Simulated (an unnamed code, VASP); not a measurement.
## Li2O (Fm-3m) in two plane-wave programs

Wanted: the spread between two codes on one cell, functional and k mesh. The cell is taken from a series of runs on this material, whose earlier steps may have relaxed, scaled, displaced or heated it; both programs get it as it stands.

Program: the unnamed code. Level of theory: plane waves, with VASP 6.6.1 beside it; PBE0. Results are calculated unless marked as measured.

## Step 1: Set-up

Symmetry: Fm-3m, No. 225, cubic system. The conventional cell has a = 4.580 Å, b = 4.580 Å, c = 4.580 Å, α = 90.00°, β = 90.00°, γ = 90.00°. Li has 4 O at 1.98 Å nearest. Nearest to O lie 8 Li at 1.98 Å. Farther neighbours and most contacts between anions are not listed.

## Step 2: VASP: single point, PBE0

A single point takes one fixed geometry, so differences don't come from the geometry; what else differs is listed under the comparison.

Lines of VASP's logs that name or quote its potential files are left out.

The run reads the wave functions of an earlier VASP run, which isn't shown here.

File INCAR:

```
SYSTEM = Li2O
PREC = Accurate
ENCUT = 650
EDIFF = 1E-06
NELM = 100
ISMEAR = -1
SIGMA = 0.01
LREAL = Auto
ALGO = Normal
LHFCALC = .TRUE.
AEXX = 0.25
GGA = PE
LASPH = .TRUE.
NBANDS = 72
PRECFOCK = Fast
LORBIT = 11
LWAVE = .FALSE.
LCHARG = .FALSE.
ISIF = 2
```

File POSCAR:

```
Li2O
1.0
    0.0000000000      4.5799670800      4.5799670800
    4.5799670800      0.0000000000      4.5799670800
    4.5799670800      4.5799670800      0.0000000000
Li O
16 8
Direct
    0.3750000000      0.3750000000      0.3750000000
    0.1250000000      0.1250000000      0.1250000000
    0.3750000000      0.3750000000      0.8750000000
    0.1250000000      0.1250000000      0.6250000000
    0.3750000000      0.8750000000      0.3750000000
    0.1250000000      0.6250000000      0.1250000000
    0.3750000000      0.8750000000      0.8750000000
    0.1250000000      0.6250000000      0.6250000000
    0.8750000000      0.3750000000      0.3750000000
    0.6250000000      0.1250000000      0.1250000000
    0.8750000000      0.3750000000      0.8750000000
    0.6250000000      0.1250000000      0.6250000000
    0.8750000000      0.8750000000      0.3750000000
    0.6250000000      0.6250000000      0.1250000000
    0.8750000000      0.8750000000      0.8750000000
    0.6250000000      0.6250000000      0.6250000000
    0.0000000000      0.0000000000      0.0000000000
    0.0000000000      0.0000000000      0.5000000000
    0.0000000000      0.5000000000      0.0000000000
    0.0000000000      0.5000000000      0.5000000000
    0.5000000000      0.0000000000      0.0000000000
    0.5000000000      0.0000000000      0.5000000000
    0.5000000000      0.5000000000      0.0000000000
    0.5000000000      0.5000000000      0.5000000000
```

File KPOINTS:

```
Automatic mesh
0
Gamma
1 1 1
0 0 0
```

The projector-augmented-wave data sets are Li_sv and O (PBE family, release 64).

Command:

```console
> export OMP_NUM_THREADS=3
> mpirun -np 1 vasp_gam
```

Numbers of over 12 decimals in the logs are rounded to 6 here.

What it wrote:

```text
[banner, memory and clock lines left out]
running    1 mpi-ranks, on    1 nodes
 distrk:  each k-point on    1 cores,    1 groups
 distr:  one band on    1 cores,    1 groups
 Offloading initialized ...    1 GPUs detected
 POSCAR found type information on POSCAR LiO
 POSCAR found :  2 types and      24 ions
 LDA part: xc-table for (Slater+PW92), standard interpolation
 found WAVECAR, reading the header
 POSCAR, INCAR and KPOINTS ok, starting setup
 FFT: planning ... GRIDC
 FFT: planning ... GRID_SOFT
 FFT: planning ... GRID
 reading WAVECAR
 the WAVECAR file was read successfully
 initial charge from wavefunction
 entering main loop
       N       E                     dE             d eps       ncg     rms          rms(c)
DAV:   1    -0.139484553276E+03   -0.13948E+03   -0.21837E+00   168   0.783E+00    0.813E-01
DAV:   2    -0.139504972793E+03   -0.20420E-01   -0.88542E-02   208   0.111E+00    0.525E-01
DAV:   3    -0.139500253861E+03    0.47189E-02   -0.35528E-03   192   0.245E-01    0.327E-01
DAV:   4    -0.139498728832E+03    0.15250E-02   -0.10025E-03   200   0.104E-01    0.209E-01
DAV:   5    -0.139498251397E+03    0.47743E-03   -0.25230E-04   208   0.703E-02    0.122E-01
DAV:   6    -0.139498100308E+03    0.15109E-03   -0.82173E-05   192   0.452E-02    0.683E-02
DAV:   7    -0.139498059290E+03    0.41018E-04   -0.23878E-05   200   0.250E-02    0.391E-02
DAV:   8    -0.139498049319E+03    0.99708E-05   -0.85148E-06   176   0.133E-02    0.234E-02
DAV:   9    -0.139498048103E+03    0.12157E-05   -0.30787E-06   144   0.840E-03    0.141E-02
DAV:  10    -0.139498048784E+03   -0.68009E-06   -0.13775E-06   104   0.588E-03
   1 F= -.13949805E+03 E0= -.13949805E+03  d E =0.000000E+00
```

Parts of OUTCAR (step 2):

```text
ion  position               nearest neighbor table
   1  0.375  0.375  0.375-  24 1.98  22 1.98  23 1.98  20 1.98  12 2.29  14 2.29   4 2.29   6 2.29
                             8 2.29  10 2.29
   2  0.125  0.125  0.125-  17 1.98  18 1.98  19 1.98  21 1.98  11 2.29  13 2.29   3 2.29   5 2.29
                             7 2.29   9 2.29
   3  0.375  0.375  0.875-  23 1.98  21 1.98  19 1.98  24 1.98  12 2.29  16 2.29   2 2.29   6 2.29
                             8 2.29  10 2.29
   4  0.125  0.125  0.625-  18 1.98  17 1.98  20 1.98  22 1.98  11 2.29  15 2.29   1 2.29   5 2.29
                             7 2.29   9 2.29
   5  0.375  0.875  0.375-  22 1.98  21 1.98  18 1.98  24 1.98  14 2.29  16 2.29   2 2.29   4 2.29
                             8 2.29  10 2.29
   6  0.125  0.625  0.125-  19 1.98  17 1.98  20 1.98  23 1.98  13 2.29  15 2.29   1 2.29   3 2.29
                             7 2.29   9 2.29
   7  0.375  0.875  0.875-  21 1.98  17 1.98  22 1.98  23 1.98  14 2.29  16 2.29   2 2.29   4 2.29
                             6 2.29  12 2.29
   8  0.125  0.625  0.625-  20 1.98  19 1.98  18 1.98  24 1.98  13 2.29  15 2.29   1 2.29   3 2.29
                             5 2.29  11 2.29
   9  0.875  0.375  0.375-  20 1.98  19 1.98  18 1.98  24 1.98  14 2.29  16 2.29   2 2.29   4 2.29
                             6 2.29  12 2.29
  10  0.625  0.125  0.125-  21 1.98  17 1.98  22 1.98  23 1.98  13 2.29  15 2.29   1 2.29   3 2.29
                             5 2.29  11 2.29
  11  0.875  0.375  0.875-  19 1.98  17 1.98  20 1.98  23 1.98  14 2.29  16 2.29   2 2.29   4 2.29
                             8 2.29  10 2.29
  12  0.625  0.125  0.625-  22 1.98  21 1.98  18 1.98  24 1.98  13 2.29  15 2.29   1 2.29   3 2.29
                             7 2.29   9 2.29
  13  0.875  0.875  0.375-  18 1.98  17 1.98  20 1.98  22 1.98  12 2.29  16 2.29   2 2.29   6 2.29
                             8 2.29  10 2.29
  14  0.625  0.625  0.125-  23 1.98  21 1.98  19 1.98  24 1.98  11 2.29  15 2.29   1 2.29   5 2.29
                             7 2.29   9 2.29
  15  0.875  0.875  0.875-  17 1.98  18 1.98  19 1.98  21 1.98  12 2.29  14 2.29   4 2.29   6 2.29
                             8 2.29  10 2.29
  16  0.625  0.625  0.625-  24 1.98  22 1.98  23 1.98  20 1.98  11 2.29  13 2.29   3 2.29   5 2.29
                             7 2.29   9 2.29
  17  0.000  0.000  0.000-   2 1.98  15 1.98   6 1.98   7 1.98  10 1.98  11 1.98  13 1.98   4 1.98

  LATTYP: Found a face centered cubic cell.
 ALAT       =     9.1599341600

 Subroutine GETGRP returns: Found 48 space group operations
 (whereof 48 operations were pure point group operations)

The static configuration has the point symmetry O_h .

 Found      1 irreducible k-points:

   k-points           NKPTS =      1   k-points in BZ     NKDIM =      1   number of bands    NBANDS=     72

   dimension x,y,z NGX =    54 NGY =   54 NGZ =   54
   dimension x,y,z NGXF=   108 NGYF=  108 NGZF=  108

   ENCUT  =  650.0 eV  47.77 Ry    6.91 a.u.  13.46 13.46 13.46*2*pi/ulx,y,z

   NELECT =      96.0000    total number of electrons

 k-points in reciprocal lattice and weights: Automatic mesh
   0.00000000  0.00000000  0.00000000       1.000

  exchange ACFDT corr.  =         0.00000000  see jH, gK, PRB 81, 115126

 average (electrostatic) potential at core
       1 -54.4006       2 -54.4007       3 -54.4006       4 -54.4006       5 -54.4007
       6 -54.4006       7 -54.4007       8 -54.4006       9 -54.4006      10 -54.4007
      11 -54.4006      12 -54.4006      13 -54.4006      14 -54.4006      15 -54.4006
      16 -54.4006      17 -63.8433      18 -63.8433      19 -63.8433      20 -63.8433
      21 -63.8433      22 -63.8433      23 -63.8433      24 -63.8433

 E-fermi :   0.4133

 k-point     1 :       0.0000    0.0000    0.0000
  band No.  band energies     occupation
    ...
     44      -0.5127      2.00000
     45      -0.5127      2.00000
     46      -0.0210      2.00000
     47      -0.0210      2.00000
     48      -0.0210      2.00000
     49       7.4274      0.00000
     50       7.4274      0.00000
     51       7.4274      0.00000
     52       7.9466      0.00000
     53      12.0935      0.00000
    ...

  Total        0.7579705      0.7579705      0.7579705     -0.0000000     -0.0000000      0.0000000
  in kB        6.3204181      6.3204181      6.3204181     -0.0000000     -0.0000000      0.0000000
  external PRESSURE =       6.3204181 kB  Pullay stress =       0.0000000 kB

  energy-cutoff  :      650.00
  volume of cell :      192.14
      direct lattice vectors                 reciprocal lattice vectors
     0.000000000  4.579967080  4.579967080    -0.109171090  0.109171090  0.109171090
     4.579967080  0.000000000  4.579967080     0.109171090 -0.109171090  0.109171090
     4.579967080  4.579967080  0.000000000     0.109171090  0.109171090 -0.109171090

 POSITION                                       TOTAL-FORCE (eV/Angst)
 -----------------------------------------------------------------------------------
      3.43498      3.43498      3.43498        -0.000000      0.000000      0.000000
      1.14499      1.14499      1.14499         0.000000     -0.000000     -0.000000
      5.72496      5.72496      3.43498        -0.000000      0.000000      0.000000
      3.43498      3.43498      1.14499         0.000000     -0.000000     -0.000000
      5.72496      3.43498      5.72496        -0.000000      0.000000      0.000000
      3.43498      1.14499      3.43498         0.000000     -0.000000     -0.000000
      8.01494      5.72496      5.72496        -0.000000      0.000000      0.000000
      5.72496      3.43498      3.43498         0.000000     -0.000000     -0.000000
      3.43498      5.72496      5.72496        -0.000000      0.000000      0.000000
      1.14499      3.43498      3.43498         0.000000     -0.000000     -0.000000
      5.72496      8.01494      5.72496        -0.000000      0.000000      0.000000
      3.43498      5.72496      3.43498         0.000000     -0.000000     -0.000000
      5.72496      5.72496      8.01494        -0.000000      0.000000      0.000000
      3.43498      3.43498      5.72496         0.000000     -0.000000     -0.000000
      8.01494      8.01494      8.01494        -0.000000      0.000000      0.000000
      5.72496      5.72496      5.72496         0.000000     -0.000000     -0.000000
      0.00000      0.00000      0.00000         0.000000     -0.000000     -0.000000
      2.28998      2.28998      0.00000         0.000000     -0.000000     -0.000000
      2.28998      0.00000      2.28998         0.000000     -0.000000     -0.000000
      4.57997      2.28998      2.28998         0.000000     -0.000000     -0.000000
      0.00000      2.28998      2.28998         0.000000     -0.000000     -0.000000
      2.28998      4.57997      2.28998         0.000000     -0.000000     -0.000000
      2.28998      2.28998      4.57997         0.000000     -0.000000     -0.000000
      4.57997      4.57997      4.57997         0.000000     -0.000000     -0.000000
 -----------------------------------------------------------------------------------
    total drift:                               -0.000059     -0.000163     -0.000048

  FREE ENERGIE OF THE ION-ELECTRON SYSTEM (eV)
  ---------------------------------------------------
  free  energy   TOTEN  =      -139.4980487835 eV

  energy  without entropy=     -139.4980487835  energy(sigma->0) =     -139.49804878

 total charge
# of ion       s       p       d       tot
------------------------------------------
    1        2.032   0.094   0.000   2.126
    2        2.032   0.094   0.000   2.126
    3        2.032   0.094   0.000   2.126
    4        2.032   0.094   0.000   2.126
    5        2.032   0.094   0.000   2.126
    6        2.032   0.094   0.000   2.126
    7        2.032   0.094   0.000   2.126
    8        2.032   0.094   0.000   2.126
    9        2.032   0.094   0.000   2.126
   10        2.032   0.094   0.000   2.126
   11        2.032   0.094   0.000   2.126
   12        2.032   0.094   0.000   2.126
   13        2.032   0.094   0.000   2.126
   14        2.032   0.094   0.000   2.126
   15        2.032   0.094   0.000   2.126
   16        2.032   0.094   0.000   2.126
   17        1.526   3.576   0.000   5.102
   18        1.526   3.576   0.000   5.102
   19        1.526   3.576   0.000   5.102
   20        1.526   3.576   0.000   5.102
   21        1.526   3.576   0.000   5.102
   22        1.526   3.576   0.000   5.102
   23        1.526   3.576   0.000   5.102
   24        1.526   3.576   0.000   5.102
--------------------------------------------------
tot         44.717  30.110   0.000  74.828
```

The k-mesh is coarse for unscreened exact exchange, which converges slowly with it.

(Part 1 of 2 ends here.)

[Lines on the potential files, build, host, timing and source positions are cut from VASP's logs without a mark.]

[Logs are printed without paths, hosts, clocks, repeated set-up lines and the standing remarks that a program may print on its own settings, such as how far it seeks lower states.]

[Hosts, paths, dates, database ids (printed as entryN), source tags and the programs' standing remarks are cut or masked in the printed files.]

[VASP runs that did not converge can be left out without a line of their own.]
